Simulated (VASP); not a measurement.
# Gap, carriers and strain in TlBr, part 6 of 8

Aim: the gap of TlBr, the masses at its band edges and their response to strain. The start is a computed cell from the Materials Project.

VASP 6.6.1, plane waves and PAW; the level of theory is named at each step.

So far, least gap on mesh and path (eV): step 3 (bands on a dense mesh, LDA) 1.93; step 5 (bands with spin-orbit coupling, LDA, spin-orbit coupling) 1.75; step 8 (bands on the mesh of the strain series, LDA) 1.93.

## Step 10: Bands of the strained cell, strain hydrostatic -0.5 %

Level of this step: LDA; plane waves and PAW (Tl_d, Br) (VASP).

The gap is read at the strained, relaxed geometry.

Input file INCAR:

```
SYSTEM = TlBr
PREC = Accurate
ENCUT = 400
EDIFF = 1E-06
NELM = 100
ISMEAR = 0
SIGMA = 0.02
LREAL = .FALSE.
ALGO = Normal
GGA = CA
NBANDS = 22
LORBIT = 11
LWAVE = .FALSE.
LCHARG = .FALSE.
KPAR = 4
ISIF = 2
```

Input file POSCAR:

```
TlBr
1.0
    0.0000000000      3.3253317900      3.3253317900
    3.3253317900      0.0000000000      3.3253317900
    3.3253317900      3.3253317900      0.0000000000
Tl Br
1 1
Direct
    0.0000000000      0.0000000000      0.0000000000
    0.5000000000      0.5000000000      0.5000000000
```

Input file KPOINTS:

```
Automatic mesh
0
Gamma
8 8 8
0 0 0
```

Input file KPOINTS_OPT:

```
Line mode
16
Line-mode
Reciprocal
  0.00000000   0.00000000   0.00000000 GAMMA
  0.50000000   0.00000000   0.50000000 X

  0.50000000   0.00000000   0.50000000 X
  0.50000000   0.25000000   0.75000000 W

  0.50000000   0.25000000   0.75000000 W
  0.37500000   0.37500000   0.75000000 K

  0.37500000   0.37500000   0.75000000 K
  0.00000000   0.00000000   0.00000000 GAMMA

  0.00000000   0.00000000   0.00000000 GAMMA
  0.50000000   0.50000000   0.50000000 L

  0.50000000   0.50000000   0.50000000 L
  0.62500000   0.25000000   0.62500000 U

  0.62500000   0.25000000   0.62500000 U
  0.50000000   0.25000000   0.75000000 W

  0.50000000   0.25000000   0.75000000 W
  0.50000000   0.50000000   0.50000000 L

  0.50000000   0.50000000   0.50000000 L
  0.37500000   0.37500000   0.75000000 K

  0.62500000   0.25000000   0.62500000 U
  0.50000000   0.00000000   0.50000000 X
```

The projector-augmented-wave data sets are Tl_d and Br (LDA family, release 64).

Launch:

```console
> mpirun -np 4 vasp_std
```

The program printed:

```text
[... set-up lines as in an earlier step ...]
 entering main loop
       N       E                     dE             d eps       ncg     rms          rms(c)
DAV:   1     0.832331991515E+02    0.83233E+02   -0.79449E+03  1332   0.621E+02
DAV:   2    -0.309279122734E+01   -0.86326E+02   -0.83289E+02  1522   0.167E+02
DAV:   3    -0.665083758200E+01   -0.35580E+01   -0.35436E+01  1576   0.285E+01
DAV:   4    -0.667600631545E+01   -0.25169E-01   -0.25167E-01  1450   0.284E+00
DAV:   5    -0.667633022406E+01   -0.32391E-03   -0.32391E-03  1576   0.317E-01    0.284E+00
DAV:   6    -0.648450880447E+01    0.19182E+00   -0.27408E-01  1408   0.205E+00    0.164E+00
DAV:   7    -0.646839009633E+01    0.16119E-01   -0.79905E-02  1480   0.926E-01    0.856E-01
DAV:   8    -0.646759453954E+01    0.79556E-03   -0.13044E-02  1468   0.531E-01    0.238E-01
DAV:   9    -0.646688934442E+01    0.70520E-03   -0.19203E-03  1444   0.181E-01    0.713E-02
DAV:  10    -0.646694068735E+01   -0.51343E-04   -0.15926E-04  1516   0.503E-02    0.871E-03
DAV:  11    -0.646694179420E+01   -0.11068E-05   -0.50231E-06  1498   0.889E-03    0.883E-03
DAV:  12    -0.646694207255E+01   -0.27835E-06   -0.82217E-07  1276   0.412E-03
   1 F= -.64669421E+01 E0= -.64669421E+01  d E =-.627959E-25
 Start KPOINTS_OPT (optional k-point list driver)
k-point batch [1-29\160]
       N       E                     dE             ncg
DAV:   1    -0.993339892481E+03   -0.12123E+05     1340
DAV:   2    -0.347554343690E+04   -0.24822E+04     1560
DAV:   3    -0.357031469263E+04   -0.94771E+02     1610
DAV:   4    -0.357099896767E+04   -0.68428E+00     1408
DAV:   5    -0.357100821092E+04   -0.92433E-02     1648
DAV:   6    -0.357100840449E+04   -0.19357E-03     1478
DAV:   7    -0.357100841006E+04   -0.55659E-05     1588
DAV:   8    -0.357100841022E+04   -0.15924E-06     1040
[...]
k-point batch [146-160\160]
       N       E                     dE             ncg
DAV:   1     0.653051218078E+04   -0.87231E+04      692
DAV:   2     0.526606911669E+04   -0.12644E+04      842
DAV:   3     0.522117767160E+04   -0.44891E+02      816
DAV:   4     0.522083389205E+04   -0.34378E+00      726
DAV:   5     0.522082868492E+04   -0.52071E-02      882
DAV:   6     0.522082858674E+04   -0.98179E-04      750
DAV:   7     0.522082858385E+04   -0.28926E-05      904
DAV:   8     0.522082858378E+04   -0.67944E-07      522
```

The job ended after 38 s (4 MPI ranks of AMD EPYC 7R43, shared host; peak memory 0.62 GiB; 2.5 min of CPU time).

OUTCAR, selected parts (step 10):

```text
   NELECT =      20.0000    total number of electrons

 E-fermi :   1.4145

 k-point     1 :       0.0000    0.0000    0.0000
  band No.  band energies     occupation
    ...
      6      -8.7293      2.00000
      7      -3.0572      2.00000
      8      -0.3975      2.00000
      9      -0.3975      2.00000
     10      -0.3975      2.00000
     11       7.3207      0.00000
     12       7.3207      0.00000
     13       7.3207      0.00000
     14       9.2075      0.00000
     15       9.2075      0.00000
    ...

  Total       -0.9887255     -0.9887255     -0.9887255      0.0000000      0.0000000      0.0000000
  in kB      -21.5402813    -21.5402813    -21.5402813      0.0000000      0.0000000      0.0000000
  external PRESSURE =     -21.5402813 kB  Pullay stress =       0.0000000 kB

 POSITION                                       TOTAL-FORCE (eV/Angst)
 -----------------------------------------------------------------------------------
      0.00000      0.00000      0.00000         0.000000     -0.000000      0.000000
      3.32533      3.32533      3.32533        -0.000000      0.000000     -0.000000
 -----------------------------------------------------------------------------------
    total drift:                                0.000000     -0.000000     -0.000000

  FREE ENERGIE OF THE ION-ELECTRON SYSTEM (eV)
  ---------------------------------------------------
  free  energy   TOTEN  =        -6.4669420725 eV

  energy  without entropy=       -6.4669420725  energy(sigma->0) =       -6.46694207

[... 9 parts as in an earlier step ...]

[... 8 further parts left out ...]
```

This step gave:

| Quantity | Value |
| --- | --- |
| bands | 22 |
| Fermi energy | 1.415 eV |
| pressure | -2.154 GPa |
| least gap on mesh and path | 1.878 eV |
| least direct gap on mesh and path | 1.878 eV |

Electronic bands along the path, in eV, zero at the valence-band top; v1 is the highest filled band, c1 the lowest empty one:

| point | v4 | v3 | v2 | v1 | c1 | c2 | c3 | c4 |
| --- | --- | --- | --- | --- | --- | --- | --- | --- |
| Γ | -4.33 | -1.67 | -1.67 | -1.67 | 6.05 | 6.05 | 6.05 | 7.93 |
| 0.53 of the way | -4.70 | -1.98 | -1.98 | -1.15 | 3.47 | 5.59 | 5.59 | 6.20 |
| X | -4.01 | -3.12 | -2.23 | -2.23 | 5.05 | 5.57 | 5.80 | 5.80 |
| 0.47 of the way | -4.28 | -3.01 | -2.36 | -1.63 | 4.80 | 4.98 | 5.04 | 6.86 |
| W | -4.51 | -2.69 | -2.69 | -0.86 | 3.68 | 4.86 | 4.86 | 8.75 |
| 0.53 of the way | -4.55 | -2.84 | -2.32 | -1.10 | 3.83 | 4.89 | 4.89 | 7.69 |
| K | -4.58 | -2.88 | -1.97 | -1.41 | 3.94 | 4.90 | 4.98 | 7.22 |
| 0.47 of the way | -4.95 | -2.10 | -1.48 | -0.51 | 2.86 | 4.29 | 4.93 | 8.61 |
| Γ | -4.33 | -1.67 | -1.67 | -1.67 | 6.05 | 6.05 | 6.05 | 7.93 |
| 0.53 of the way | -4.93 | -1.58 | -1.58 | -0.80 | 3.32 | 4.67 | 4.67 | 7.71 |
| L | -5.30 | -1.50 | -1.50 | 0.00 | 1.88 | 3.95 | 3.95 | 8.62 |
| 0.47 of the way | -5.10 | -2.06 | -1.66 | -0.56 | 2.60 | 4.27 | 4.44 | 8.54 |
| U | -4.58 | -2.88 | -1.97 | -1.41 | 3.94 | 4.90 | 4.98 | 7.22 |
| 0.47 of the way | -4.55 | -2.84 | -2.32 | -1.10 | 3.83 | 4.89 | 4.89 | 7.69 |
| W | -4.51 | -2.69 | -2.69 | -0.86 | 3.68 | 4.86 | 4.86 | 8.75 |
| 0.47 of the way | -4.96 | -2.25 | -1.96 | -0.68 | 2.92 | 4.50 | 4.61 | 8.73 |
| L | -5.30 | -1.50 | -1.50 | 0.00 | 1.88 | 3.95 | 3.95 | 8.62 |
| 0.47 of the way | -5.10 | -2.06 | -1.66 | -0.56 | 2.60 | 4.27 | 4.44 | 8.54 |
| K | -4.58 | -2.88 | -1.97 | -1.41 | 3.94 | 4.90 | 4.98 | 7.22 |
| jump to U | -4.58 | -2.88 | -1.97 | -1.41 | 3.94 | 4.90 | 4.98 | 7.22 |
| 0.47 of the way | -4.23 | -3.05 | -2.15 | -1.94 | 4.84 | 5.00 | 5.51 | 6.38 |
| X | -4.01 | -3.12 | -2.23 | -2.23 | 5.05 | 5.57 | 5.80 | 5.80 |

Of the projections kept (Tl, Br), the largest for each band there; the rest of the weight can lie on other orbitals:

| point | v4 | v3 | v2 | v1 | c1 | c2 | c3 | c4 |
| --- | --- | --- | --- | --- | --- | --- | --- | --- |
| Γ | Tl 0.89 | Br 0.97 | Br 0.97 | Br 0.97 | Tl 0.90 | Tl 0.90 | Tl 0.90 | Br 0.57 |
| X | Tl 0.98 | Br 0.88 | Br 0.93 | Br 0.93 | Br 0.61 | Tl 0.54 | Tl 0.67 | Tl 0.67 |
| W | Tl 0.86 | Br 0.90 | Br 0.90 | Br 0.77 | Tl 0.88 | Br 0.56 | Br 0.56 | Tl 0.72 |
| K | Tl 0.84 | Br 0.89 | Br 0.94 | Br 0.68 | Tl 0.59 | Br 0.59 | Tl 0.73 | Tl 0.69 |
| Γ | Tl 0.89 | Br 0.97 | Br 0.97 | Br 0.97 | Tl 0.90 | Tl 0.90 | Tl 0.90 | Br 0.57 |
| L | Tl 0.77 | Br 0.96 | Br 0.96 | Br 0.62 | Tl 0.78 | Tl 0.91 | Tl 0.91 | Br 0.58 |

The electronic bands as a text plot (rows in eV, shown from -5.3 to 7.9 only):

```
    7.6 |++         +  + +      +  ++++       + +            +
    7.1 |  +            +                      +              +
    6.5 |   +      +                                           +
    6.0 |+++ ++++++             ++++                            +
    5.4 |   +++ +++           +++  ++                         +++
    4.9 | +     +++++++++++++++++   +++      ++++++++       +++++
    4.3 |  +   +    +     ++++       + ++  +++       +++ +++  +
    3.8 |   + +      +++++    ++         ++   ++++++    ++   +
    3.2 |    +            +           +      +      +       +
    2.7 |                  +++         +    +        ++    +
    2.1 |                               ++++           ++++
    1.6 |
    1.0 |
    0.5 |
   -0.1 |                               ****           ****
   -0.6 |             *    ****       **    *     *****    *
   -1.2 | *****     ** ****    **   **       *****          **
   -1.7 |*****     *     ***********************     ***********
   -2.3 |     *******  **  ***              **  ** ***     *  ***
   -2.8 |       * *********                   ******        ****
   -3.4 |        *                                              *
   -3.9 |        **                                            **
   -4.5 |********  *******     *******        ******         **
   -5.0 |                 *****       ********      *********
         Γ       X    W  K        Γ      L     U  W     L   K|U X
```

On this path the gap is direct, 1.88 eV, with the valence top at L and the conduction bottom at L.

## Step 11: Strained cell, atoms relaxed, strain hydrostatic 0.5 %

Edit INCAR of step 10 so:

```diff
@@ -10,3 +10,3 @@
 GGA = CA
-NBANDS = 22
+NBANDS = 16
 LORBIT = 11
@@ -15,2 +15,5 @@
 KPAR = 4
+IBRION = 2
+NSW = 30
 ISIF = 2
+EDIFFG = -0.003
```

Input file POSCAR:

```
TlBr
1.0
    0.0000000000      3.3587522100      3.3587522100
    3.3587522100      0.0000000000      3.3587522100
    3.3587522100      3.3587522100      0.0000000000
Tl Br
1 1
Direct
    0.0000000000      0.0000000000      0.0000000000
    0.5000000000      0.5000000000      0.5000000000
```

KPOINTS is that of step 10.

Launch:

```console
> mpirun -np 4 vasp_std
```

The program printed:

```text
[... set-up lines as in an earlier step ...]
 entering main loop
       N       E                     dE             d eps       ncg     rms          rms(c)
DAV:   1     0.814880847502E+02    0.81488E+02   -0.82769E+03   976   0.847E+02
DAV:   2    -0.339813242983E+01   -0.84886E+02   -0.83006E+02  1192   0.197E+02
DAV:   3    -0.664225753852E+01   -0.32441E+01   -0.32397E+01  1096   0.349E+01
DAV:   4    -0.666258797794E+01   -0.20330E-01   -0.20330E-01  1304   0.328E+00
[...]
DAV:  10    -0.643480354450E+01   -0.54404E-04   -0.12184E-04  1128   0.593E-02    0.103E-02
DAV:  11    -0.643480558794E+01   -0.20434E-05   -0.28791E-06  1256   0.110E-02    0.866E-03
DAV:  12    -0.643480555420E+01    0.33738E-07   -0.11630E-06   856   0.787E-03
   1 F= -.64348056E+01 E0= -.64348056E+01  d E =-.643481E+01
[...]
reached required accuracy - stopping structural energy minimisation
```

Run time: 8.4 s. Hardware: 4 MPI ranks; peak memory 0.53 GiB.

Parts of OUTCAR (step 11):

```text
  Total       -1.2142603     -1.2142603     -1.2142603      0.0000000     -0.0000000     -0.0000000
  in kB      -25.6719275    -25.6719275    -25.6719275      0.0000000     -0.0000000     -0.0000000
  external PRESSURE =     -25.6719275 kB  Pullay stress =       0.0000000 kB

 POSITION                                       TOTAL-FORCE (eV/Angst)
 -----------------------------------------------------------------------------------
      0.00000      0.00000      0.00000        -0.000000     -0.000000     -0.000000
      3.35875      3.35875      3.35875         0.000000      0.000000      0.000000
 -----------------------------------------------------------------------------------
    total drift:                                0.000000     -0.000000     -0.000000

  FREE ENERGIE OF THE ION-ELECTRON SYSTEM (eV)
  ---------------------------------------------------
  free  energy   TOTEN  =        -6.4348055542 eV

  energy  without entropy=       -6.4348055542  energy(sigma->0) =       -6.43480555

[... 2 parts as in an earlier step ...]

[... 2 further parts left out ...]
[key lines of the parts left out:]
E-fermi :   1.0834
```

The forces vanish from the start, and no atom moves.

## Step 12: Bands of the strained cell, strain hydrostatic 0.5 %

Edit INCAR of step 11 so:

```diff
@@ -10,3 +10,3 @@
 GGA = CA
-NBANDS = 16
+NBANDS = 22
 LORBIT = 11
@@ -15,5 +15,2 @@
 KPAR = 4
-IBRION = 2
-NSW = 30
 ISIF = 2
-EDIFFG = -0.003
```

POSCAR is that of step 11.

KPOINTS is that of step 11.

KPOINTS_OPT is that of step 10.

Launch:

```console
> mpirun -np 4 vasp_std
```

The program printed:

```text
[... set-up lines as in an earlier step ...]
 entering main loop
       N       E                     dE             d eps       ncg     rms          rms(c)
DAV:   1     0.882284545537E+02    0.88228E+02   -0.78838E+03  1300   0.619E+02
DAV:   2    -0.267178475525E+01   -0.90900E+02   -0.87437E+02  1576   0.168E+02
DAV:   3    -0.663286816793E+01   -0.39611E+01   -0.39440E+01  1510   0.296E+01
DAV:   4    -0.666243030546E+01   -0.29562E-01   -0.29559E-01  1470   0.308E+00
[...]
DAV:  10    -0.643480427980E+01   -0.54184E-04   -0.19091E-04  1528   0.553E-02    0.119E-02
DAV:  11    -0.643480533223E+01   -0.10524E-05   -0.43341E-06  1518   0.937E-03    0.104E-02
DAV:  12    -0.643480559392E+01   -0.26169E-06   -0.66731E-07  1212   0.383E-03
   1 F= -.64348056E+01 E0= -.64348056E+01  d E =-.523014E-23
 Start KPOINTS_OPT (optional k-point list driver)
k-point batch [1-29\160]
       N       E                     dE             ncg
DAV:   1    -0.116334600502E+04   -0.12902E+05     1340
DAV:   2    -0.359357543237E+04   -0.24302E+04     1568
DAV:   3    -0.368679274325E+04   -0.93217E+02     1552
DAV:   4    -0.368746945244E+04   -0.67671E+00     1436
DAV:   5    -0.368747854698E+04   -0.90945E-02     1606
DAV:   6    -0.368747875000E+04   -0.20301E-03     1510
DAV:   7    -0.368747875562E+04   -0.56243E-05     1554
DAV:   8    -0.368747875577E+04   -0.15048E-06      982
[...]
k-point batch [146-160\160]
       N       E                     dE             ncg
DAV:   1     0.675211404055E+04   -0.84477E+04      676
DAV:   2     0.551303149520E+04   -0.12391E+04      834
DAV:   3     0.547079925598E+04   -0.42232E+02      840
DAV:   4     0.547050065004E+04   -0.29861E+00      730
DAV:   5     0.547049662367E+04   -0.40264E-02      882
DAV:   6     0.547049653245E+04   -0.91222E-04      786
DAV:   7     0.547049652988E+04   -0.25679E-05      882
DAV:   8     0.547049652981E+04   -0.73052E-07      476
```

Elapsed: 37 s, on 4 MPI ranks; peak memory 0.63 GiB.

OUTCAR, selected parts (step 12):

```text
  Total       -1.2144038     -1.2144038     -1.2144038      0.0000000      0.0000000     -0.0000000
  in kB      -25.6749622    -25.6749622    -25.6749622      0.0000000      0.0000000     -0.0000000
  external PRESSURE =     -25.6749622 kB  Pullay stress =       0.0000000 kB

 POSITION                                       TOTAL-FORCE (eV/Angst)
 -----------------------------------------------------------------------------------
      0.00000      0.00000      0.00000        -0.000000     -0.000000      0.000000
      3.35875      3.35875      3.35875         0.000000      0.000000      0.000000
 -----------------------------------------------------------------------------------
    total drift:                                0.000000     -0.000000     -0.000000

  FREE ENERGIE OF THE ION-ELECTRON SYSTEM (eV)
  ---------------------------------------------------
  free  energy   TOTEN  =        -6.4348055939 eV

  energy  without entropy=       -6.4348055939  energy(sigma->0) =       -6.43480559

[... 2 parts as in an earlier step ...]

[... 1 further part left out ...]
[key lines of the parts left out:]
E-fermi :   1.1065
```

The electronic bands at the labelled points (eV, zero at the valence-band top; v1 is the highest filled band, c1 the lowest empty one):

| point | v4 | v3 | v2 | v1 | c1 | c2 | c3 | c4 |
| --- | --- | --- | --- | --- | --- | --- | --- | --- |
| Γ | -4.27 | -1.53 | -1.53 | -1.53 | 6.00 | 6.00 | 6.00 | 7.99 |
| 0.47 of the way | -4.58 | -1.76 | -1.76 | -0.91 | 3.48 | 5.57 | 5.57 | 6.49 |
| X | -3.94 | -2.90 | -2.06 | -2.06 | 5.02 | 5.68 | 5.75 | 5.75 |
| 0.53 of the way | -4.23 | -2.77 | -2.21 | -1.38 | 4.59 | 4.94 | 5.01 | 7.08 |
| W | -4.40 | -2.50 | -2.50 | -0.79 | 3.73 | 4.86 | 4.86 | 8.75 |
| 0.47 of the way | -4.42 | -2.62 | -2.20 | -0.97 | 3.84 | 4.87 | 4.88 | 7.83 |
| K | -4.45 | -2.68 | -1.81 | -1.31 | 3.97 | 4.88 | 4.98 | 7.26 |
| 0.53 of the way | -4.76 | -1.84 | -1.35 | -0.60 | 3.20 | 4.48 | 5.07 | 8.36 |
| Γ | -4.27 | -1.53 | -1.53 | -1.53 | 6.00 | 6.00 | 6.00 | 7.99 |
| 0.53 of the way | -4.80 | -1.45 | -1.45 | -0.74 | 3.36 | 4.70 | 4.70 | 7.74 |
| L | -5.13 | -1.38 | -1.38 | 0.00 | 1.98 | 4.02 | 4.02 | 8.61 |
| 0.47 of the way | -4.94 | -1.90 | -1.52 | -0.52 | 2.68 | 4.32 | 4.47 | 8.55 |
| U | -4.45 | -2.68 | -1.81 | -1.31 | 3.97 | 4.88 | 4.98 | 7.26 |
| 0.47 of the way | -4.43 | -2.64 | -2.14 | -1.01 | 3.87 | 4.88 | 4.90 | 7.72 |
| W | -4.40 | -2.50 | -2.50 | -0.79 | 3.73 | 4.86 | 4.86 | 8.75 |
| 0.47 of the way | -4.81 | -2.08 | -1.81 | -0.63 | 2.99 | 4.52 | 4.62 | 8.74 |
| L | -5.13 | -1.38 | -1.38 | 0.00 | 1.98 | 4.02 | 4.02 | 8.61 |
| 0.47 of the way | -4.94 | -1.90 | -1.52 | -0.52 | 2.68 | 4.32 | 4.47 | 8.55 |
| K | -4.45 | -2.68 | -1.81 | -1.31 | 3.97 | 4.88 | 4.98 | 7.26 |
| jump to U | -4.45 | -2.68 | -1.81 | -1.31 | 3.97 | 4.88 | 4.98 | 7.26 |
| 0.53 of the way | -4.10 | -2.85 | -2.00 | -1.85 | 4.98 | 4.98 | 5.54 | 6.33 |
| X | -3.94 | -2.90 | -2.06 | -2.06 | 5.02 | 5.68 | 5.75 | 5.75 |

Of the projections kept (Tl, Br), the largest for each band there; the rest of the weight can lie on other orbitals:

| point | v4 | v3 | v2 | v1 | c1 | c2 | c3 | c4 |
| --- | --- | --- | --- | --- | --- | --- | --- | --- |
| Γ | Tl 0.90 | Br 0.97 | Br 0.97 | Br 0.97 | Tl 0.90 | Tl 0.90 | Tl 0.90 | Br 0.56 |
| X | Tl 0.98 | Br 0.88 | Br 0.93 | Br 0.93 | Br 0.61 | Tl 0.54 | Tl 0.67 | Tl 0.67 |
| W | Tl 0.88 | Br 0.90 | Br 0.90 | Br 0.79 | Tl 0.88 | Br 0.55 | Br 0.55 | Tl 0.72 |
| K | Tl 0.86 | Br 0.89 | Br 0.94 | Br 0.70 | Tl 0.60 | Br 0.58 | Tl 0.74 | Tl 0.69 |
| Γ | Tl 0.90 | Br 0.97 | Br 0.97 | Br 0.97 | Tl 0.90 | Tl 0.90 | Tl 0.90 | Br 0.56 |
| L | Tl 0.78 | Br 0.97 | Br 0.97 | Br 0.64 | Tl 0.79 | Tl 0.91 | Tl 0.91 | Br 0.58 |

The electronic bands as a text plot (rows in eV, shown from -5.1 to 8.0 only):

```
    7.7 |++         +  + +      ++ +++++      + +           +
    7.2 |  +            +                      +             +
    6.6 |   +      +                                          +
    6.1 |++  +++  +              +++                           ++
    5.5 |  ++++++++            ++  ++                          ++
    5.0 | +     +++++++++++++++++   +++       +++++++       +++++
    4.4 |  +   +    +     +++++        +   +++      ++++  +++ +
    3.9 |   + +      ++++      +     +  ++++  +++++    +++   +
    3.3 |    +           ++   +       +      +     ++       +
    2.8 |                  +++         +    +        +     +
    2.2 |                               ++++          +++++
    1.7 |
    1.2 |
    0.6 |
    0.1 |                               ****           ***
   -0.5 |                  ***        **    *       ***   **
   -1.0 | ****      *******   ***   **       *******        **
   -1.6 |******    *     ***********************     **********
   -2.1 |     *******  **  ***              **  ** ***     ** ***
   -2.7 |       ***********                   ******         ****
   -3.2 |
   -3.8 |        **                                             *
   -4.3 |********  *******      *****         ******         ***
   -4.9 |                 ******     *********      *********
         Γ       X    W  K        Γ      L     U  W     L   K|U X
```

The path shows a direct gap of 1.98 eV (valence top at L, conduction bottom at L).

(Continued in part 7 of 8.)

[Lines on the potential files, build, host, timing and source positions are cut from VASP's logs without a mark.]

[Logs are printed without paths, hosts, clocks, repeated set-up lines and the standing remarks that a program may print on its own settings, such as how far it seeks lower states.]

[Hosts, paths, dates, database ids (printed as entryN), source tags and the programs' standing remarks are cut or masked in the printed files.]

[In band tables of VASP the shares of atoms and orbitals are scaled to a sum of 1 inside the atoms' spheres.]
